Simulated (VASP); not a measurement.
# Co3Sn2S2 (R-3m) in VASP: single point with r2SCAN

Aim: the single point of Co3Sn2S2 with r2SCAN.

Everything below comes from runs of VASP 6.6.1. Logs are shortened: lines on timing, memory, paths and dates and some standing lists are left out, and cuts for length are marked.

### 1 The cell of the first run

The structure is trigonal, space group R-3m (No. 166). Conventional cell: a = 5.312 Å, b = 5.312 Å, c = 13.017 Å, α = 90.00°, β = 90.00°, γ = 120.00°. Co (site symmetry 2/m) has 2 S at 2.16 Å and 4 Co at 2.66 Å and 4 Sn at 2.66 Å within 2.9 Å. Within 2.9 Å of S (site symmetry 3m) lie 3 Co at 2.16 Å and 1 Sn at 2.82 Å. Sn (site symmetry -3m) has 6 Co at 2.66 Å and 8 S at 2.82 to 3.42 Å within 3.5 Å. Within 3.5 Å of Sn (site symmetry -3m) lie 6 Co at 2.66 Å and 6 S at 3.14 Å.

### 2 Single point, r2SCAN

Contents of POSCAR:

```
Co3Sn2S2
1.0
    2.6560990000      4.6004940000      0.0000000000
   -2.6560990000      4.6004940000      0.0000000000
    0.0000000000     -3.0669930000      4.3388800000
Co S Sn
3 2 2
Direct
    0.0000000000      0.0000000000      0.5000000000
    0.5000000000      0.0000000000      0.5000000000
    0.0000000000      0.5000000000      0.5000000000
    0.2830000000      0.2830000000      0.8490000000
    0.7170000000      0.7170000000      0.1510000000
    0.5000000000      0.5000000000      0.5000000000
    0.0000000000      0.0000000000      0.0000000000
```

Contents of INCAR.step1:

```
ALGO = Normal ; EDIFF = 1E-5
ENCUT = 660 ; GGA = PE
GGA_COMPAT = F ; ISMEAR = -5
LASPH = T ; LCHARG = F
LREAL = F ; LWAVE = T
NBANDS = 42 ; NELM = 120
PREC = Accurate ; SIGMA = 0.1
```

Contents of INCAR.step2:

```
ALGO = Normal ; EDIFF = 1E-6
ENCUT = 660 ; GGA_COMPAT = F
ISIF = 2 ; ISMEAR = -5
ISTART = 1 ; LASPH = T
LCHARG = T ; LELF = T
LMIXTAU = T ; LREAL = F
LVHAR = T ; LWAVE = F
METAGGA = R2SCAN ; NBANDS = 42
NELM = 120 ; PREC = Accurate
SIGMA = 0.1
```

Contents of KPOINTS:

```
k-points
0
Gamma
  6 6 6
```

Potentials or basis: VASP PAW PBE potentials, release 64 (Co, S, Sn_d).

Command:

```console
$ cat potpaw_PBE.64/Co/POTCAR potpaw_PBE.64/S/POTCAR potpaw_PBE.64/Sn_d/POTCAR > POTCAR
$ cp INCAR.step1 INCAR
$ mpirun -np 1 vasp_std > vasp.out
$ cp INCAR.step2 INCAR
$ mpirun -np 1 vasp_std > vasp.out
```

OUTCAR:

```text
EDIFF = 1E-6
   ENCUT = 660
   ISIF = 2
   ISMEAR = -5
   ISTART = 1
   LASPH = T
   LREAL = F
   METAGGA = R2SCAN
   NELM = 120
   PREC = Accurate

 ion  position               nearest neighbor table
   1  0.000  0.000  0.500-   4 2.16   5 2.16   2 2.66   3 2.66   3 2.66   2 2.66   6 2.66   6 2.66
                             7 2.66   7 2.66
   2  0.500  0.000  0.500-   4 2.16   5 2.16   1 2.66   6 2.66   6 2.66   1 2.66   3 2.66   3 2.66
                             7 2.66   7 2.66
   3  0.000  0.500  0.500-   4 2.16   5 2.16   1 2.66   6 2.66   1 2.66   6 2.66   2 2.66   2 2.66
                             7 2.66   7 2.66
   4  0.283  0.283  0.849-   2 2.16   3 2.16   1 2.16   6 2.82   7 3.14   7 3.14   7 3.14
   5  0.717  0.717  0.151-   2 2.16   3 2.16   1 2.16   6 2.82   7 3.14   7 3.14   7 3.14
   6  0.500  0.500  0.500-   2 2.66   3 2.66   2 2.66   3 2.66   1 2.66   1 2.66   5 2.82   4 2.82
                             7 3.76   7 3.76   7 3.76   7 3.76   7 3.76   7 3.76
   7  0.000  0.000  0.000-   1 2.66   1 2.66   3 2.66   2 2.66   3 2.66   2 2.66   5 3.14   4 3.14
                             4 3.14   5 3.14   4 3.14   5 3.14   6 3.76   6 3.76   6 3.76   6 3.76

  LATTYP: Found a trigonal (rhomboedric) cell.
 ALAT       =     5.3134138620
 COS(alpha) =     0.5002288026

  Lattice vectors:

 A1 = (   2.6560990000,   1.5335010000,   4.3388800000)
 A2 = (  -2.6560990000,   1.5335010000,   4.3388800000)
 A3 = (   0.0000000000,  -3.0669930000,   4.3388800000)

Analysis of symmetry for initial positions (statically):
=====================================================================
 Subroutine PRICEL returns:
 Original cell was already a primitive cell.

 Routine SETGRP: Setting up the symmetry group for a
 trigonal (rhombohedral) supercell.

 Subroutine GETGRP returns: Found 12 space group operations
 (whereof 12 operations were pure point group operations)
 out of a pool of 12 trial point group operations.

The static configuration has the point symmetry D_3d.

Analysis of symmetry for dynamics (positions and initial velocities):
=====================================================================
 Subroutine PRICEL returns:
 Original cell was already a primitive cell.

 Routine SETGRP: Setting up the symmetry group for a
 trigonal (rhombohedral) supercell.

 Subroutine GETGRP returns: Found 12 space group operations
 (whereof 12 operations were pure point group operations)
 out of a pool of 12 trial point group operations.

The dynamic configuration has the point symmetry D_3d.

 Subroutine INISYM returns: Found 12 space group operations
 (whereof 12 operations are pure point group operations),
 and found     1 'primitive' translations

----------------------------------------------------------------------------------------

                                     Primitive cell

  volume of cell :     106.0367

  direct lattice vectors                    reciprocal lattice vectors
     2.656099000  4.600494000  0.000000000     0.188245995  0.108683980  0.076824666
    -2.656099000  4.600494000  0.000000000    -0.188245995  0.108683980  0.076824666
     0.000000000 -3.066993000  4.338880000     0.000000000  0.000000000  0.230474224

  length of vectors
     5.312194174  5.312194174  5.313409989     0.230544555  0.230544555  0.230474224

  position of ions in fractional coordinates (direct lattice)
     0.000000000  0.000000000  0.500000000
     0.500000000  0.000000000  0.500000000
     0.000000000  0.500000000  0.500000000
     0.283000000  0.283000000  0.849000000
     0.717000000  0.717000000  0.151000000
     0.500000000  0.500000000  0.500000000
     0.000000000  0.000000000  0.000000000

  ion indices of the primitive-cell ions
   primitive index   ion index
                 1           1
                 2           2
                 3           3
                 4           4
                 5           5
                 6           6
                 7           7

----------------------------------------------------------------------------------------

 KPOINTS: k-points

Automatic generation of k-mesh.
 Grid dimensions read from file:
 generate k-points for:    6    6    6

 Generating k-lattice:

  Cartesian coordinates                     Fractional coordinates (reciprocal lattice)
     0.031374333  0.018113997  0.012804111     0.166666667  0.000000000  0.000000000
    -0.031374333  0.018113997  0.012804111     0.000000000  0.166666667  0.000000000
     0.000000000  0.000000000  0.038412371     0.000000000  0.000000000  0.166666667

  Length of vectors
     0.038424092  0.038424092  0.038412371

  Shift w.r.t. Gamma in fractional coordinates (k-lattice)
     0.000000000  0.000000000  0.000000000

 TETIRR: Found    108 inequivalent tetrahedra from     1296

 Subroutine IBZKPT returns following result:
 ===========================================

 Found     32 irreducible k-points:

 Following reciprocal coordinates:
            Coordinates               Weight
  0.000000  0.000000  0.000000      1.000000
  0.166667  0.000000  0.000000      6.000000
  0.333333  0.000000  0.000000      6.000000
  0.500000  0.000000  0.000000      3.000000
  0.166667  0.166667  0.000000      6.000000
  0.333333  0.166667  0.000000     12.000000
[... 16 lines left out ...]
  0.333333  0.333333  0.166667      6.000000
  0.500000  0.333333  0.166667     12.000000
 [... further k-points ...]
   k-points           NKPTS =     32   k-points in BZ     NKDIM =     32   number of bands    NBANDS=     42
   number of dos      NEDOS =    301   number of ions     NIONS =      7
   total plane-waves  NPLWV = 110592
   dimension x,y,z NGX =    48 NGY =   48 NGZ =   48
   dimension x,y,z NGXF=    96 NGYF=   96 NGZF=   96
   ions per type =               3   2   2
   NGX,Y,Z   is equivalent  to a cutoff of  15.02, 15.02, 15.02 a.u.
   NGXF,Y,Z  is equivalent  to a cutoff of  30.04, 30.04, 30.04 a.u.
 SYSTEM =  unknown system
   PREC   = accura    normal or accurate (medium, high low for compatibility)
   ISTART =      1    job   : 0-new  1-cont  2-samecut
   ICHARG =      0    charge: 1-file 2-atom 10-const
   ISPIN  =      1    spin polarized calculation?
   LNONCOLLINEAR =      F non collinear calculations
   LSORBIT =      F    spin-orbit coupling
   LASPH  =      T    aspherical Exc in radial PAW
   ENCUT  =  660.0 eV  48.51 Ry    6.96 a.u.  11.13 11.13 11.13*2*pi/ulx,y,z
   NELM   =    120;   NELMIN=  2; NELMDL=  0     # of ELM steps
   EDIFF  = 0.1E-05   stopping-criterion for ELM
   LREAL  =      F    real-space projection
   EDIFFG = 0.1E-04   stopping-criterion for IOM
   NSW    =      0    number of steps for IOM
   IBRION =     -1    ionic relax: 0-MD 1-quasi-New 2-CG
   NFREE  =      0    steps in history (QN), initial steepest desc. (CG)
   ISIF   =      2    stress and relaxation
   ISYM   =      2    0-nonsym 1-usesym 2-fastsym
   POTIM  = 0.5000    time-step for ionic-motion
   TEBEG  =    0.0;   TEEND  =   0.0 temperature during run
   PSTRESS=    0.0 pullay stress
   NELECT =      67.0000    total number of electrons
   NUPDOWN=      -1.0000    fix difference up-down
   EMIN   =  10.00;   EMAX   =-10.00  energy-range for DOS
   EFERMI =   0.00;   METHOD = LEGACY
   ISMEAR =    -5;   SIGMA  =   0.10  broadening in eV -4-tet -1-fermi 0-gaus
   EFERMI_NEDOS =   21; number of points for ismear=-14 and -15
   IALGO  =     38    algorithm
   IMIX   =      4    mixing-type and parameters
     AMIX     =   0.40;   BMIX     =  1.00
     AMIX_MAG =   1.60;   BMIX_MAG =  1.00
  volume/ion in A,a.u.               =      15.15       102.22
  Fermi-wavevector in a.u.,A,eV,Ry     =   1.404799  2.654686 26.850572  1.973461
  Thomas-Fermi vector in A             =   2.527325
   LORBIT       =      0    0 simple, 1 ext, 2 COOP (PROOUT), +10 PAW based schemes
   METAGGA = R2SCAN    functional components
   LHFCALC =     F    Hartree Fock is set to
   AEXX    =    0.0000 exact exchange contribution
   IVDW    =     0    specifies the selected vdW correction
   LEPSILON=     F    determine dielectric tensor
   LRPA    =     F    only Hartree local field effects (RPA)
 non-spin polarized calculation
 Fermi weights with tetrahedron method with Bloechl corrections
  energy-cutoff  :      660.00
  volume of cell :      106.04
 maximum number of plane-waves:      4105
 NGX is ok and might be reduce to    48
   NGX = 23   NGY = 23   NGZ = 23

 number of electron      67.0000006 magnetization

 Free energy of the ion-electron system (eV)
  ---------------------------------------------------
  ext. energy  EPLUGINS =         0.00000000
  ---------------------------------------------------
  free energy    TOTEN  =      -107.13070954 eV

  energy without entropy =     -107.13070954  energy(sigma->0) =     -107.13070954

 E-fermi :  10.1709     XC(G=0): -12.7842

 val. band max:       10.1896030477   @ k =   0.1667   0.0000   0.1667
 cond. band min:      10.1231457718   @ k =   0.0000   0.0000   0.5000
 fundamental gap:     -0.0664572759
 Fermi energy:        10.1708613425

 k-point     1 :       0.0000    0.0000    0.0000
  band No.  band energies     occupation
      1     -12.4556      2.00000
      2     -12.4556      2.00000
      3     -12.3941      2.00000
      4     -12.3597      2.00000
      5     -12.3597      2.00000
      6     -12.2920      2.00000
[... 34 lines left out ...]
     41      14.2772      0.00000
     42      14.2772      0.00000

 k-point     2 :       0.1667    0.0000    0.0000
  band No.  band energies     occupation
      1     -12.4548      2.00000
      2     -12.4540      2.00000
      3     -12.3917      2.00000
      4     -12.3560      2.00000
      5     -12.3548      2.00000
      6     -12.2919      2.00000
[... 979 lines left out ...]
     41      14.4691      0.00000
     42      15.3225      0.00000

 k-point    24 :       0.5000    0.3333    0.1667
  band No.  band energies     occupation
      1     -12.4547      2.00000
      2     -12.4487      2.00000
      3     -12.3842      2.00000
      4     -12.3463      2.00000
      5     -12.3419      2.00000
      6     -12.2905      2.00000
[... 34 lines left out ...]
     41      14.9065      0.00000
     42      15.3349      0.00000

 [... further k-points ...]

------------------------ aborting loop because EDIFF is reached ----------------------------------------

  FORCE on cell =-STRESS in cart. coord.  units (eV):
  Direction    XX          YY          ZZ          XY          YZ          ZX
  --------------------------------------------------------------------------------------
  -------------------------------------------------------------------------------------
  Total        0.6786290      0.6786277     -0.0416811      0.0000000     -0.0000000     -0.0000000
  in kB       10.2538429     10.2538233     -0.6297859      0.0000000     -0.0000004     -0.0000000
  external PRESSURE =       6.6259601 kB  Pullay stress =       0.0000000 kB

 VOLUME and BASIS-vectors are now :
 -----------------------------------------------------------------------------
  energy-cutoff  :      660.00
  volume of cell :      106.04
      direct lattice vectors                 reciprocal lattice vectors
     2.656099000  4.600494000  0.000000000     0.188245995  0.108683980  0.076824666
    -2.656099000  4.600494000  0.000000000    -0.188245995  0.108683980  0.076824666
     0.000000000 -3.066993000  4.338880000     0.000000000  0.000000000  0.230474224

 POSITION                                       TOTAL-FORCE (eV/Angst)
 -----------------------------------------------------------------------------------
      0.00000     -1.53350      2.16944        -0.000000      0.000000      0.000000
      1.32805      0.76675      2.16944         0.000000      0.000000      0.000000
     -1.32805      0.76675      2.16944        -0.000000      0.000000      0.000000
      0.00000      0.00000      3.68371         0.000000     -0.000000     -0.483704
      0.00000      6.13399      0.65517         0.000000      0.000000      0.483704
      0.00000      3.06700      2.16944         0.000000      0.000000      0.000000
      0.00000      0.00000      0.00000         0.000000      0.000000      0.000000
 -----------------------------------------------------------------------------------
    total drift:                                0.000000      0.000000     -0.000000

  FREE ENERGIE OF THE ION-ELECTRON SYSTEM (eV)
  ---------------------------------------------------
  free  energy   TOTEN  =      -107.1307095425 eV

  energy  without entropy=     -107.1307095425  energy(sigma->0) =     -107.13070954
```

It took 20 min on 1 thread of Intel Xeon 8259CL, shared host; peak memory 0.48 GiB.

What came out:

| Item | Value |
| --- | --- |
| Free energy | -107.1307 eV |
| Pressure | 0.7 GPa |
| Largest force | 0.484 eV/Å |
| Band gap on the k mesh | zero (an odd number of electrons rules out a gap without spin polarisation) |

Forces in eV/Å, atoms in the order of the input:
```
Co   0.000  0.000  0.000
Co   0.000  0.000  0.000
Co   0.000  0.000  0.000
S    0.000  0.000 -0.484
S    0.000  0.000  0.484
Sn   0.000  0.000  0.000
Sn   0.000  0.000  0.000
```

Caveat: the PAW data sets were made with another functional, which shifts forces and pressure a little; spin-orbit coupling is left out, which moves the levels of the heavy elements; the run has no spin polarisation; tetrahedron occupations give inexact forces and stress in metals. Spin polarisation is off, so any magnetic state and its effect on volume and gap are missing.
